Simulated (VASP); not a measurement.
# VSe2 (P-3m1) in VASP: single point with PBEsol

Aim: the single point of VSe2 with PBEsol.

Program: VASP 6.6.1. These are calculated values, not measurements. Logs are shortened: lines on timing, memory, paths and dates and some standing lists are left out, and cuts for length are marked.

## 1. The cell of the first run

Symmetry: P-3m1, No. 164, trigonal system. The conventional cell has a = 3.355 Å, b = 3.355 Å, c = 6.134 Å, α = 90.00°, β = 90.00°, γ = 120.00°. Within 3.4 Å of V (site symmetry -3m) lie 6 Se at 2.47 Å and 6 V at 3.35 Å. Se (site symmetry 3m) has 3 V at 2.47 Å and 6 Se at 3.35 Å within 3.4 Å.

## 2. Single point, PBEsol

File INCAR:

```
ALGO     = Normal         # electronic algorithm
EDIFF    = 1E-6           # SCF threshold, eV
ENCUT    = 520            # plane-wave cutoff, eV
GGA      = PS             # functional
ISIF     = 2              # what is computed and relaxed
ISMEAR   = 1              # smearing method
LASPH    = T              # aspherical terms in the spheres
LCHARG   = F              # write CHGCAR
LREAL    = F              # projectors in reciprocal space
LWAVE    = F              # write WAVECAR
NBANDS   = 34             # bands
NELM     = 100            # most SCF steps
PREC     = Accurate       # precision mode
SIGMA    = 0.1            # smearing width, eV
```

File KPOINTS:

```
k-points
0
Gamma
  9 9 5
```

File POSCAR:

```
VSe2
1.0
    6.7100000000      0.0000000000      0.0000000000
   -1.6775000000      2.9055150000      0.0000000000
    0.0000000000      0.0000000000      6.1340000000
V Se
2 4
Direct
    0.0000000000      0.0000000000      0.0000000000
    0.5000000000      0.0000000000      0.0000000000
    0.1666666667      0.6666666667      0.2500000000
    0.3333333333      0.3333333333      0.7500000000
    0.6666666667      0.6666666667      0.2500000000
    0.8333333333      0.3333333333      0.7500000000
```

Potentials or basis: VASP PAW PBE potentials, release 64 (V_sv, Se).

Run with:

```
cat potpaw_PBE.64/V_sv/POTCAR potpaw_PBE.64/Se/POTCAR > POTCAR
mpirun -np 1 vasp_std > vasp.out
```

OUTCAR:

```text
EDIFF = 1E-6
   ENCUT = 520
   GGA = PS
   ISIF = 2
   ISMEAR = 1
   LASPH = T
   LREAL = F
   NELM = 100
   PREC = Accurate

 ion  position               nearest neighbor table
   1  0.000  0.000  0.000-   3 2.47   6 2.47   5 2.47   4 2.47   6 2.47   3 2.47
   2  0.500  0.000  0.000-   5 2.47   4 2.47   6 2.47   3 2.47   4 2.47   5 2.47
   3  0.167  0.667  0.250-   1 2.47   2 2.47   1 2.47
   4  0.333  0.333  0.750-   2 2.47   1 2.47   2 2.47
   5  0.667  0.667  0.250-   2 2.47   1 2.47   2 2.47
   6  0.833  0.333  0.750-   1 2.47   2 2.47   1 2.47

  Warning from LATTYP: Monoclinic adjustment (A1->A3, A2->A1, A3->A2)!
  LATTYP: Found a simple orthorhombic cell.
 ALAT       =     3.3549998011
 B/A-ratio  =     1.7320508760
 C/A-ratio  =     1.8283160548

  Lattice vectors:

 A1 = (   1.6775000000,  -2.9055150000,   0.0000000000)
 A2 = (   5.0325000000,   2.9055150000,   0.0000000000)
 A3 = (   0.0000000000,   0.0000000000,   6.1340000000)

Analysis of symmetry for initial positions (statically):
=====================================================================
 Subroutine PRICEL returns following result:

  LATTYP: Found a hexagonal cell.
 ALAT       =     3.3550000000
 C/A-ratio  =     1.8283159463

  Lattice vectors:

 A1 = (   3.3550000000,   0.0000000000,   0.0000000000)
 A2 = (  -1.6775000000,   2.9055150000,   0.0000000000)
 A3 = (   0.0000000000,   0.0000000000,   6.1340000000)

   2 primitive cells build up your supercell.

 Routine SETGRP: Setting up the symmetry group for a
 simple orthorhombic supercell.

 Subroutine GETGRP returns: Found  4 space group operations
 (whereof  4 operations were pure point group operations)
 out of a pool of  8 trial point group operations.

The static configuration has the point symmetry C_2h.

Analysis of symmetry for dynamics (positions and initial velocities):
=====================================================================
 Subroutine PRICEL returns following result:

  LATTYP: Found a hexagonal cell.
 ALAT       =     3.3550000000
 C/A-ratio  =     1.8283159463

  Lattice vectors:

 A1 = (   3.3550000000,   0.0000000000,   0.0000000000)
 A2 = (  -1.6775000000,   2.9055150000,   0.0000000000)
 A3 = (   0.0000000000,   0.0000000000,   6.1340000000)

   2 primitive cells build up your supercell.

 Routine SETGRP: Setting up the symmetry group for a
 simple orthorhombic supercell.

 Subroutine GETGRP returns: Found  4 space group operations
 (whereof  4 operations were pure point group operations)
 out of a pool of  8 trial point group operations.

The dynamic configuration has the point symmetry C_2h.

 Subroutine INISYM returns: Found  4 space group operations
 (whereof  4 operations are pure point group operations),
 and found     2 'primitive' translations

----------------------------------------------------------------------------------------

                                     Primitive cell

  volume of cell :      59.7942

  direct lattice vectors                    reciprocal lattice vectors
     3.355000000  0.000000000  0.000000000     0.298062593  0.172086532  0.000000000
    -1.677500000  2.905515000  0.000000000     0.000000000  0.344173064  0.000000000
     0.000000000  0.000000000  6.134000000     0.000000000  0.000000000  0.163025758

  length of vectors
     3.355000000  3.354999801  6.134000000     0.344173044  0.344173064  0.163025758

  position of ions in fractional coordinates (direct lattice)
     0.000000000  0.000000000  0.000000000
     0.333333333  0.666666667  0.250000000
     0.666666667  0.333333333  0.750000000

  ion indices of the primitive-cell ions
   primitive index   ion index
                 1           1
                 2           3
                 3           6

----------------------------------------------------------------------------------------

 KPOINTS: k-points

Automatic generation of k-mesh.
 Grid dimensions read from file:
 generate k-points for:    9    9    5

 Generating k-lattice:

  Cartesian coordinates                     Fractional coordinates (reciprocal lattice)
     0.016559033  0.009560363  0.000000000     0.111111111  0.000000000  0.000000000
     0.000000000  0.038241452  0.000000000     0.000000000  0.111111111  0.000000000
     0.000000000  0.000000000  0.032605152     0.000000000  0.000000000  0.200000000

  Length of vectors
     0.019120725  0.038241452  0.032605152

  Shift w.r.t. Gamma in fractional coordinates (k-lattice)
     0.000000000  0.000000000  0.000000000

 Subroutine IBZKPT returns following result:
 ===========================================

 Found    115 irreducible k-points:

 Following reciprocal coordinates:
            Coordinates               Weight
  0.000000  0.000000  0.000000      1.000000
  0.111111  0.000000  0.000000      2.000000
  0.222222  0.000000  0.000000      2.000000
  0.333333  0.000000  0.000000      2.000000
  0.444444  0.000000  0.000000      2.000000
  0.000000  0.111111  0.000000      4.000000
[... 16 lines left out ...]
  0.333333  0.444444  0.000000      4.000000
  0.444444  0.444444  0.000000      4.000000
 [... further k-points ...]
   k-points           NKPTS =    115   k-points in BZ     NKDIM =    115   number of bands    NBANDS=     34
   number of dos      NEDOS =    301   number of ions     NIONS =      6
   total plane-waves  NPLWV =  67200
   dimension x,y,z NGX =    50 NGY =   28 NGZ =   48
   dimension x,y,z NGXF=   100 NGYF=   56 NGZF=   96
   ions per type =               2   4
   NGX,Y,Z   is equivalent  to a cutoff of  12.39, 13.87, 13.01 a.u.
   NGXF,Y,Z  is equivalent  to a cutoff of  24.78, 27.75, 26.02 a.u.
 SYSTEM =  unknown system
   PREC   = accura    normal or accurate (medium, high low for compatibility)
   ISTART =      0    job   : 0-new  1-cont  2-samecut
   ICHARG =      2    charge: 1-file 2-atom 10-const
   ISPIN  =      1    spin polarized calculation?
   LNONCOLLINEAR =      F non collinear calculations
   LSORBIT =      F    spin-orbit coupling
   LASPH  =      T    aspherical Exc in radial PAW
   ENCUT  =  520.0 eV  38.22 Ry    6.18 a.u.  12.48  6.24 11.41*2*pi/ulx,y,z
   NELM   =    100;   NELMIN=  2; NELMDL= -5     # of ELM steps
   EDIFF  = 0.1E-05   stopping-criterion for ELM
   LREAL  =      F    real-space projection
   EDIFFG = 0.1E-04   stopping-criterion for IOM
   NSW    =      0    number of steps for IOM
   IBRION =     -1    ionic relax: 0-MD 1-quasi-New 2-CG
   NFREE  =      0    steps in history (QN), initial steepest desc. (CG)
   ISIF   =      2    stress and relaxation
   ISYM   =      2    0-nonsym 1-usesym 2-fastsym
   POTIM  = 0.5000    time-step for ionic-motion
   TEBEG  =    0.0;   TEEND  =   0.0 temperature during run
   PSTRESS=    0.0 pullay stress
   NELECT =      50.0000    total number of electrons
   NUPDOWN=      -1.0000    fix difference up-down
   EMIN   =  10.00;   EMAX   =-10.00  energy-range for DOS
   EFERMI =   0.00;   METHOD = LEGACY
   ISMEAR =     1;   SIGMA  =   0.10  broadening in eV -4-tet -1-fermi 0-gaus
   EFERMI_NEDOS =   21; number of points for ismear=-14 and -15
   IALGO  =     38    algorithm
   IMIX   =      4    mixing-type and parameters
     AMIX     =   0.40;   BMIX     =  1.00
     AMIX_MAG =   1.60;   BMIX_MAG =  1.00
  volume/ion in A,a.u.               =      19.93       134.50
  Fermi-wavevector in a.u.,A,eV,Ry     =   1.224151  2.313310 20.388955  1.498546
  Thomas-Fermi vector in A             =   2.359236
   LORBIT       =      0    0 simple, 1 ext, 2 COOP (PROOUT), +10 PAW based schemes
   GGA     = PS    functional components
   LHFCALC =     F    Hartree Fock is set to
   AEXX    =    0.0000 exact exchange contribution
   IVDW    =     0    specifies the selected vdW correction
   LEPSILON=     F    determine dielectric tensor
   LRPA    =     F    only Hartree local field effects (RPA)
 non-spin polarized calculation
 Methfessel and Paxton  Order N= 1 SIGMA  =   0.10
  energy-cutoff  :      520.00
  volume of cell :      119.59
 maximum number of plane-waves:      3238
 NGX is ok and might be reduce to    50
   NGX = 25   NGY = 13   NGZ = 23

 number of electron      50.0000006 magnetization

 Free energy of the ion-electron system (eV)
  ---------------------------------------------------
  ext. energy  EPLUGINS =         0.00000000
  ---------------------------------------------------
  free energy    TOTEN  =       -38.94489993 eV

  energy without entropy =      -38.94288813  energy(sigma->0) =      -38.94422933

 E-fermi :   5.3313     XC(G=0): -10.5434

 val. band max:        5.3284909983   @ k =  -0.3333  -0.2222  -0.2000
 cond. band min:       5.3314326164   @ k =   0.2222  -0.4444  -0.4000
 fundamental gap:      0.0029416182
 Fermi energy:         5.3312654773

 k-point     1 :       0.0000    0.0000    0.0000
  band No.  band energies     occupation
      1     -59.1482      2.00000
      2     -59.1404      2.00000
      3     -33.2065      2.00000
      4     -33.1397      2.00000
      5     -33.1209      2.00000
      6     -33.1198      2.00000
[... 26 lines left out ...]
     33       8.5740      0.00000
     34       8.6446      0.00000

 k-point     2 :       0.1111    0.0000    0.0000
  band No.  band energies     occupation
      1     -59.1479      2.00000
      2     -59.1406      2.00000
      3     -33.2039      2.00000
      4     -33.1391      2.00000
      5     -33.1235      2.00000
      6     -33.1204      2.00000
[... 26 lines left out ...]
     33       8.5433      0.00000
     34       8.6336      0.00000

 k-point     3 :       0.2222    0.0000    0.0000
  band No.  band energies     occupation
      1     -59.1473      2.00000
      2     -59.1413      2.00000
      3     -33.1965      2.00000
      4     -33.1374      2.00000
      5     -33.1310      2.00000
      6     -33.1221      2.00000
[... 26 lines left out ...]
     33       8.4787      0.00000
     34       8.6011      0.00000

 k-point     4 :       0.3333    0.0000    0.0000
  band No.  band energies     occupation
      1     -59.1462      2.00000
      2     -59.1423      2.00000
      3     -33.1852      2.00000
      4     -33.1424      2.00000
      5     -33.1347      2.00000
      6     -33.1247      2.00000
[... 26 lines left out ...]
     33       8.4354      0.00000
     34       8.5506      0.00000

 k-point     5 :       0.4444    0.0000    0.0000
  band No.  band energies     occupation
      1     -59.1450      2.00000
      2     -59.1436      2.00000
      3     -33.1713      2.00000
      4     -33.1564      2.00000
      5     -33.1315      2.00000
      6     -33.1280      2.00000
[... 621 lines left out ...]
 k-point    22 :       0.2222    0.4444    0.0000
  band No.  band energies     occupation
      1     -59.1408      2.00000
      2     -59.1402      2.00000
      3     -33.2023      2.00000
      4     -33.1992      2.00000
      5     -33.1469      2.00000
      6     -33.1408      2.00000
[... 26 lines left out ...]
     33       8.0971      0.00000
     34       8.4946      0.00000

 k-point    23 :       0.3333    0.4444    0.0000
  band No.  band energies     occupation
      1     -59.1410      2.00000
      2     -59.1400      2.00000
      3     -33.1978      2.00000
      4     -33.1936      2.00000
      5     -33.1538      2.00000
      6     -33.1440      2.00000
[... 26 lines left out ...]
     33       7.9979      0.00000
     34       8.4570      0.00000

 k-point    24 :       0.4444    0.4444    0.0000
  band No.  band energies     occupation
      1     -59.1411      2.00000
      2     -59.1399      2.00000
      3     -33.1921      2.00000
      4     -33.1880      2.00000
      5     -33.1612      2.00000
      6     -33.1481      2.00000
[... 26 lines left out ...]
     33       7.9903      0.00000
     34       8.5062      0.00000

 [... further k-points ...]
[... 5 lines left out ...]
  --------------------------------------------------------------------------------------
  -------------------------------------------------------------------------------------
  Total       -2.6294381     -2.6350437      0.4375922      0.0048549     -0.0055655     -0.0096399
  in kB      -35.2276867    -35.3027864      5.8626060      0.0650431     -0.0745637     -0.1291504
  external PRESSURE =     -21.5559557 kB  Pullay stress =       0.0000000 kB

 VOLUME and BASIS-vectors are now :
 -----------------------------------------------------------------------------
  energy-cutoff  :      520.00
  volume of cell :      119.59
      direct lattice vectors                 reciprocal lattice vectors
     6.710000000  0.000000000  0.000000000     0.149031297  0.086043266  0.000000000
    -1.677500000  2.905515000  0.000000000     0.000000000  0.344173064  0.000000000
     0.000000000  0.000000000  6.134000000     0.000000000  0.000000000  0.163025758

 POSITION                                       TOTAL-FORCE (eV/Angst)
 -----------------------------------------------------------------------------------
      0.00000      0.00000      0.00000        -0.000000     -0.000000      0.000000
      3.35500      0.00000      0.00000         0.000000     -0.000000      0.000000
      0.00000      1.93701      1.53350         0.000590      0.000341      0.153802
      1.67750      0.96850      4.60050        -0.000590     -0.000341     -0.153802
      3.35500      1.93701      1.53350         0.000590      0.000341      0.153802
      5.03250      0.96850      4.60050        -0.000590     -0.000341     -0.153802
 -----------------------------------------------------------------------------------
    total drift:                                0.000000     -0.000000     -0.000000

  FREE ENERGIE OF THE ION-ELECTRON SYSTEM (eV)
  ---------------------------------------------------
  free  energy   TOTEN  =       -38.9448999279 eV

  energy  without entropy=      -38.9428881300  energy(sigma->0) =      -38.94422933
```

Run time: 11 min. Hardware: 1 thread of Intel Xeon 8259CL, shared host; peak memory 0.52 GiB.

What came out:

```
Free energy            : -38.9449 eV
Pressure               : -2.2 GPa
Largest force          : 0.154 eV/Å
Band gap on the k mesh : zero (bands 25 and 26 overlap by 0.81 eV)
```

Forces in eV/Å, atoms in the order of the input:
```
V    0.000  0.000  0.000
V    0.000  0.000  0.000
Se   0.001  0.000  0.154
Se  -0.001  0.000 -0.154
Se   0.001  0.000  0.154
Se  -0.001  0.000 -0.154
```

Levels at points of the mesh, in eV from the Fermi level:
```tsv
k point	band 23	band 24	band 25	band 26	band 27	band 28
(0.00, 0.00, 0.00)	-0.34	-0.16	-0.15	-0.15	0.72	0.81
```

Caveat: the PAW data sets were made with another functional, which shifts forces and pressure a little; this functional lacks dispersion, which binds the layers, so the pressure and a relaxed spacing across them are unreliable; the run has no spin polarisation. With open d or f shells a metallic result of PBEsol can be an artefact of self-interaction; +U or a hybrid may open a gap.
